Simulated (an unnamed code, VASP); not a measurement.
# CdS: VASP beside the unnamed code, part 2 of 2

One calculation is typed for both programs; each brings its own data sets and cutoff. How far apart do they land?

VASP 6.6.1 and the unnamed code.

So far: Starting point; VASP: single point, RPBE.

The database entry behind the starting cell differs from later determinations by our own check (0.1 to 0.3 % short, probably kX units), so it need not match the best structure at ambient conditions.

**3. The unnamed code: single point, RPBE**

Level of this step: the unnamed code beside VASP: Kohn-Sham DFT, plane waves, RPBE (unnamed code).

The unnamed code runs on its default PAW (the set named soft_2) files.

The same cell, functional, mesh and smearing now go to the unnamed code, which takes its cutoff from its data sets.

Contents of input.yaml:

```yaml
crystal:
  lattice:
    - [8.230722933, 0.0, 0.0]
    - [-4.1153614665, 7.1280151515, 0.0]
    - [0.0, 0.0, 24.5309232084]
  atoms:
    - { symbol: S, position: [0.5, 0.0, 0.31388953] }
    - { symbol: S, position: [0.5, 0.5, 0.31388953] }
    - { symbol: S, position: [0.0, 0.0, 0.31388953] }
    - { symbol: S, position: [0.0, 0.5, 0.31388953] }
    - { symbol: S, position: [0.66666667, 0.83333333, 0.4816207496] }
    - { symbol: S, position: [0.66666667, 0.33333333, 0.4816207496] }
    - { symbol: S, position: [0.16666667, 0.83333333, 0.4816207496] }
    - { symbol: S, position: [0.16666667, 0.33333333, 0.4816207496] }
    - { symbol: Cd, position: [0.16666667, 0.83333333, 0.34813385] }
    - { symbol: Cd, position: [0.16666667, 0.33333333, 0.34813385] }
    - { symbol: Cd, position: [0.66666667, 0.83333333, 0.34813385] }
    - { symbol: Cd, position: [0.66666667, 0.33333333, 0.34813385] }
    - { symbol: Cd, position: [0.33333333, 0.66666667, 0.5016951168] }
    - { symbol: Cd, position: [0.33333333, 0.16666667, 0.5016951168] }
    - { symbol: Cd, position: [0.83333333, 0.66666667, 0.5016951168] }
    - { symbol: Cd, position: [0.83333333, 0.16666667, 0.5016951168] }
hamiltonian:
  xc: rpbe
  pseudopotentials: { kind: paw }
kpoints:
  mp_grid: { grid: [2, 2, 1] }
scf:
  occupations: { method: gaussian, width: 0.05 }
  n_extra_bands: 8
efield:
  axis: 3
  dipole_correction: true
  ramp_width: 0.04
output:
  forces: true
  eigenvalues: true
```

Run with:

```console
dft run input.yaml --threads 4 --pin off --max-ram 9216MiB --backend cpu --events-out ev --progress --plain --runs-dir out
```

Numbers of over 12 decimals in the logs are rounded to 6 here.

The log of the run:

```text
scf.n_extra_bands = 8 over 104 filled bands (N_el = 208.0): the run solves 112 bands
Engine: dft, aarch64-unknown-linux-gnu
Pseudopotentials: kind: paw
Pseudopotential: S, paw, valence charge 6, recommended cutoff 420 eV (normal), S.paw
Pseudopotential: Cd, paw, valence charge 20, recommended cutoff 420 eV (normal), Cd.paw
Functional definition: RPBE
  parameter kappa = 0.804
  parameter beta = 0.066725
  exchange = rpbe_x(kappa = kappa, mu = beta*pi^2/3)
  correlation = pbe_c(beta = beta)
Crystal: 16 atoms, lattice volume = 1439.198 Å³
Basis set: ecut = 420 eV, 28179 PW (Γ), exchange–correlation on 120×120×360 points (8 copies of the dense FFT grid, shifted against one another)
Bands: 112, of which v1, the nominal top of the filled ones, is band 104 counted from 1 (103 counted from 0)
Symmetry: 24 space group operations
Space group: P3m1 (ITA 156), of the structure as read, at distance tolerance 1.1e-4 Å
k-points: 2 of 4
Non-local potential: S, projectors of the file, l = 0: 2, l = 1: 2, l = 2: 2
Non-local potential: Cd, projectors of the file, l = 0: 3, l = 1: 2, l = 2: 2, l = 3: 1
PAW form: soft (Blöchl's): semilocal exchange-correlation on the pseudo side does not see the compensation charge
PAW frozen core: S, regenerated for the run's functional, and the local potential with it (the file was generated under x = pbe(κ = 0.804, μ = 0.219515), c = pbe(β = 0.066725))
PAW frozen core: Cd, regenerated for the run's functional, and the local potential with it (the file was generated under x = pbe(κ = 0.804, μ = 0.219515), c = pbe(β = 0.066725))
PAW one-centre angular grid: S, 110 points (default); XC on 64 Gauss nodes
PAW one-centre angular grid: Cd, 590 points (default); XC on 64 Gauss nodes
Initial density: superposition of atomic densities (neutral atoms: chi_scale 0, normalization atom), corrected by the library's trained network
Initial wavefunctions: pseudopotential atomic-orbital guess
Functional: x = rpbe, c = pbe(β = 0.066725)
SCF iter   1: F=—  HF=-73352.515769 eV  |F-HF|=—  |Δ(HF+E_count)|=         —  Δρ=2.86e-3  dr2=8.72e-1  ethr=1.77e-3  p=0.866 e·Å  D=1.09e-1 V/Å  ΔV_dip=-2.67 eV  dr2_dipole=2.96e-1  V_vac-E_F(+/−)=3.30/5.97 eV  ⟨swp⟩=7.5  Hψ=1049  notcnv=0
efield: sawtooth ramp at fractional position 0.8878 (placed from the atoms, in the widest stretch of the axis that holds none; the zero of the levels goes with the place), width 0.0400; the density the first Hamiltonian is built on has a dipole p = 0.866 e·Å; the dipole correction subtracts the counter field D = 1.09e-1 V/Å, which shifts the + side's vacuum level by -2.67 eV against the − side's; the planar-averaged density in the ramp window peaks in size at 7.2e-7 e/Å³
preconditioner: auto → Resta (q_TF=auto, 1.976 Å⁻¹)  ε∞=2.6  [insulator: Δε(μ)=0.592 eV  Ē_g=9.162 eV  σ=0.050 eV  W_gap=1.00  n_scr=188 (ndim 8)  ℏωp=11.7 eV  f_vac=0.673  D(μ)=0.00/eV (n_scr^D=0)  ε∞_Penn≈2.6  vacuum switching on, ρ_ref=6.1e-3 e/Å³]
SCF iter   2: F=—  HF=-73352.476447 eV  |F-HF|=—  |Δ(HF+E_count)|=   3.93e-2  Δρ=3.03e-3  dr2=1.10e0  ethr=4.19e-4  p=1.335 e·Å  D=1.68e-1 V/Å  ΔV_dip=-4.12 eV  dr2_dipole=3.06e-1  V_vac-E_F(+/−)=2.25/6.36 eV  ⟨swp⟩=2.5  Hψ=324  notcnv=0  defer=9
preconditioner: auto → LDOS  [metal: Δε(μ)=0.000 eV  Ē_g=8.853 eV  σ=0.050 eV  W_gap=0.00  n_scr=188 (ndim 8)  ℏωp=11.7 eV  f_vac=0.673  D(μ)=11.28/eV (n_scr^D=50)  β→1.0]
SCF iter   3: F=—  HF=-73352.324405 eV  |F-HF|=—  |Δ(HF+E_count)|=   1.52e-1  Δρ=9.01e-4  dr2=9.11e-2  ethr=4.19e-4  p=1.165 e·Å  D=1.46e-1 V/Å  ΔV_dip=-3.59 eV  dr2_dipole=2.62e-2  V_vac-E_F(+/−)=2.73/6.33 eV  ⟨swp⟩=2.0  Hψ=301  notcnv=0  defer=6
SCF iter   4: F=—  HF=-73352.322880 eV  |F-HF|=—  |Δ(HF+E_count)|=   1.53e-3  Δρ=8.83e-4  dr2=1.01e-1  ethr=4.38e-5  p=1.217 e·Å  D=1.53e-1 V/Å  ΔV_dip=-3.75 eV  dr2_dipole=2.52e-2  V_vac-E_F(+/−)=2.61/6.36 eV  ⟨swp⟩=2.0  Hψ=263  notcnv=0  defer=6
SCF iter   5: F=—  HF=-73352.319276 eV  |F-HF|=—  |Δ(HF+E_count)|=   3.60e-3  Δρ=2.15e-4  dr2=8.99e-4  ethr=4.38e-5  p=1.209 e·Å  D=1.52e-1 V/Å  ΔV_dip=-3.73 eV  dr2_dipole=6.85e-6  V_vac-E_F(+/−)=2.64/6.37 eV  ⟨swp⟩=1.0  Hψ=218  notcnv=0  defer=6
SCF iter   6: F=—  HF=-73352.319512 eV  |F-HF|=—  |Δ(HF+E_count)|=   2.36e-4  Δρ=2.10e-4  dr2=5.95e-3  ethr=4.32e-7  p=1.218 e·Å  D=1.53e-1 V/Å  ΔV_dip=-3.76 eV  dr2_dipole=1.53e-3  V_vac-E_F(+/−)=2.62/6.38 eV  ⟨swp⟩=2.0  Hψ=345  notcnv=0  defer=6
SCF iter   7: F=—  HF=-73352.319347 eV  |F-HF|=—  |Δ(HF+E_count)|=   1.66e-4  Δρ=5.69e-5  dr2=9.74e-5  ethr=4.32e-7  p=1.215 e·Å  D=1.53e-1 V/Å  ΔV_dip=-3.75 eV  dr2_dipole=2.00e-5  V_vac-E_F(+/−)=2.63/6.38 eV  ⟨swp⟩=2.0  Hψ=249  notcnv=0  defer=6
SCF iter   8: F=—  HF=-73352.319530 eV  |F-HF|=—  |Δ(HF+E_count)|=   1.83e-4  Δρ=3.59e-5  dr2=1.39e-4  ethr=4.68e-8  p=1.216 e·Å  D=1.53e-1 V/Å  ΔV_dip=-3.75 eV  dr2_dipole=4.38e-5  V_vac-E_F(+/−)=2.63/6.38 eV  ⟨swp⟩=2.0  Hψ=265  notcnv=0  defer=6
SCF iter   9: F=—  HF=-73352.319530 eV  |F-HF|=—  |Δ(HF+E_count)|=   3.10e-7  Δρ=1.37e-5  dr2=1.10e-5  ethr=4.68e-8  p=1.218 e·Å  D=1.53e-1 V/Å  ΔV_dip=-3.76 eV  dr2_dipole=3.11e-6  V_vac-E_F(+/−)=2.62/6.38 eV  ⟨swp⟩=1.5  Hψ=219  notcnv=0  defer=6
SCF iter  10: F=—  HF=-73352.319532 eV  |F-HF|=—  |Δ(HF+E_count)|=   1.70e-6  Δρ=4.25e-6  dr2=1.34e-6  ethr=5.31e-9  p=1.218 e·Å  D=1.53e-1 V/Å  ΔV_dip=-3.76 eV  dr2_dipole=4.55e-7  V_vac-E_F(+/−)=2.62/6.38 eV  ⟨swp⟩=2.0  Hψ=339  notcnv=0  defer=6
SCF iter  11: F=-73352.319532 eV  HF=-73352.319532 eV  |F-HF|=6.59e-9  |Δ(HF+E_count)|=   4.29e-7  Δρ=9.75e-7  dr2=4.38e-8  ethr=4.81e-11  p=1.218 e·Å  D=1.53e-1 V/Å  ΔV_dip=-3.76 eV  dr2_dipole=1.81e-8  V_vac-E_F(+/−)=2.62/6.38 eV  ⟨swp⟩=9.5  Hψ=1102  notcnv=0
SCF 1 converged in 11 iterations: F = -73352.319532 eV  dr2 = 4.38e-8
  greatest PAW one-centre occupation: 1.000 electrons in one spin orbital (limit 2), on the Cd atom at site 15 (counted from 0), in its partial waves of l = 0
SCF converged after 11 iterations
Free energy (F): -73352.319532 eV
Harris-Foulkes:  -73352.319532 eV  (|F-HF|=6.59e-9)
Internal energy: -73352.302440 eV  (E = F + TS)
E sigma→0 (E₀):  -73352.310986 eV
Entropy (-TS):   -0.017092 eV (-1.068 meV/atom)
Fermi energy:    -1.076224 eV
Dipole field:    D = 0.153258 V/Å  (p = 1.218938 e·Å, saw-weighted, corrected)
Work function:   Φ+ = 2.6196 eV   Φ− = 6.3791 eV
Levels:          The Fermi level and band energies are counted from a zero that moves with the ramp; work functions are not
--- Per-component energies (eV) ---
  E_band       = -5915.984038
  E_kinetic    = 4885.438184
  E_local      = -174672.618671  (includes V_loc(G=0)·N_el)
  E_nonlocal   = 483.870803
  E_hartree    = 85107.793702
  E_xc         = -2190.535203
  E_vxc        = -2463.873284  (∫ρ·V_xc dr)
  E_paw        = -37560.156269  (= ΣΔE_a)
  E_vpaw       = -4356.064889  (= ΣTr[D̂ρ^β])
  E_aug_tail   = 0.000128  (compensation charges beyond the density's cutoff)
  E_efield     = 0.093406  (sawtooth field / dipole correction)
  E_vefield    = -8.301369  (∫n·V_field dr)
  E_ewald      = 50595.001463
  E_core_change = -1.189983  (= ΣΔE_core)
  E_smearing   = -0.017092  (= −TS)
  E_closure    = -0.000000  (closes the sum)
  Σ components = -73352.319532   (vs F -73352.319532, Δ=0.00e0)
--- Forces (eV/Å), atoms counted from 1 ---
  atom   1  S     -0.00000000    -0.00000000     0.64488599
  atom   2  S     -0.00000000    -0.00000000     0.64488599
  atom   3  S      0.00000000    -0.00000000     0.64488599
  atom   4  S      0.00000000    -0.00000000     0.64488599
  atom   5  S      0.00000000    -0.00000000     0.02864589
  atom   6  S      0.00000000    -0.00000000     0.02864589
  atom   7  S     -0.00000000    -0.00000000     0.02864589
  atom   8  S      0.00000000    -0.00000000     0.02864589
  atom   9  Cd    -0.00000000     0.00000000    -0.63314945
  atom  10  Cd    -0.00000000     0.00000000    -0.63314945
  atom  11  Cd     0.00000000     0.00000000    -0.63314945
  atom  12  Cd     0.00000000     0.00000000    -0.63314945
  atom  13  Cd     0.00000000     0.00000000    -0.04036558
  atom  14  Cd     0.00000000     0.00000000    -0.04036558
  atom  15  Cd     0.00000000     0.00000000    -0.04036558
  atom  16  Cd    -0.00000000     0.00000000    -0.04036558
  max |Σ_I F_I| component: 6.74e-5 eV/Å
--- Band table (eV) ---
  k-point 0: bands = [... 100 lower, -1.9597, -1.9597, -1.1048, -1.1048, -1.0690, 0.3158, 0.3158, 0.3158, ... 4 higher]
  k-point 1: bands = [... 100 lower, -1.8663, -1.8663, -1.6301, -1.6301, -0.0443, -0.0443, 0.5233, 0.5233, ... 4 higher]
```

Elapsed: 6 s, on 4 threads of Arm Neoverse V2, shared host; peak memory 2 GiB; 21 s of CPU time.

**4. Comparison**

Known differences besides the PAW data sets themselves: the data sets hold 208 valence electrons in the unnamed code (default PAW (the set named soft_2) files) and 144 in VASP; the cutoff is 420 eV in the unnamed code and 400 eV in VASP (PREC = Normal, projectors in real space); the unnamed code makes its cores anew for this functional, VASP keeps those of its PBE data sets; VASP leaves aspherical gradient terms in its spheres out (LASPH is not set), the unnamed code keeps them. Total energies have different zeros and are not compared.

Forces on 10 of the 16 atoms, picked by the larger force of the two programs (eV/Å; atoms numbered as in POSCAR):

```csv
atom,"unnamed code x, y, z","VASP x, y, z"
S1,"0.000, 0.000, 0.645","0.000, 0.000, 0.600"
S2,"0.000, 0.000, 0.645","0.000, 0.000, 0.600"
S3,"0.000, 0.000, 0.645","0.000, 0.000, 0.600"
S4,"0.000, 0.000, 0.645","0.000, 0.000, 0.600"
Cd9,"0.000, 0.000, -0.633","0.000, 0.000, -0.618"
Cd10,"0.000, 0.000, -0.633","0.000, 0.000, -0.618"
Cd11,"0.000, 0.000, -0.633","0.000, 0.000, -0.618"
Cd12,"0.000, 0.000, -0.633","0.000, 0.000, -0.618"
Cd13,"0.000, 0.000, -0.040","0.000, 0.000, 0.014"
Cd14,"0.000, 0.000, -0.040","0.000, 0.000, 0.014"
```

The forces differ by 22 meV/Å r.m.s., which is 8.9 % of the r.m.s. force of 0.25 eV/Å (both taken over all components).

**5. Looking for the cause**

The difference is large enough to ask for its cause, so further runs change the set-up of one program at a time, as the table lists.

```csv
run,r.m.s. force difference (% of the r.m.s. force)
as above,8.9
"cores kept as stored, as VASP does",9.1
The unnamed code's larger PAW set (cutoff 620 eV),8.0
norm-conserving potentials (cutoff 1071 eV),9.9
```

**6. What came out**

```yaml
r_m_s_force_difference_single_point_rpbe: 8.9 % of the r.m.s. force
```

What this shows: The r.m.s. force difference is 8.9 % of the r.m.s. force (single point, RPBE), beyond the 3 % picked in this series as the mark of a large difference. For single point, RPBE: no further run halves the r.m.s. force difference; only the unnamed code's side was varied, and the unnamed code's runs with other potentials lie closer to each other than to VASP, which for this quantity points to VASP's side; this was not tested here. Differences of this kind measure data sets and numerical settings, not the functional's error against experiment.

[Lines on the potential files, build, host, timing and source positions are cut from VASP's logs without a mark.]

[Logs are printed without paths, hosts, clocks, repeated set-up lines and the standing remarks that a program may print on its own settings, such as how far it seeks lower states.]

[Hosts, paths, dates, database ids (printed as entryN), source tags and the programs' standing remarks are cut or masked in the printed files.]
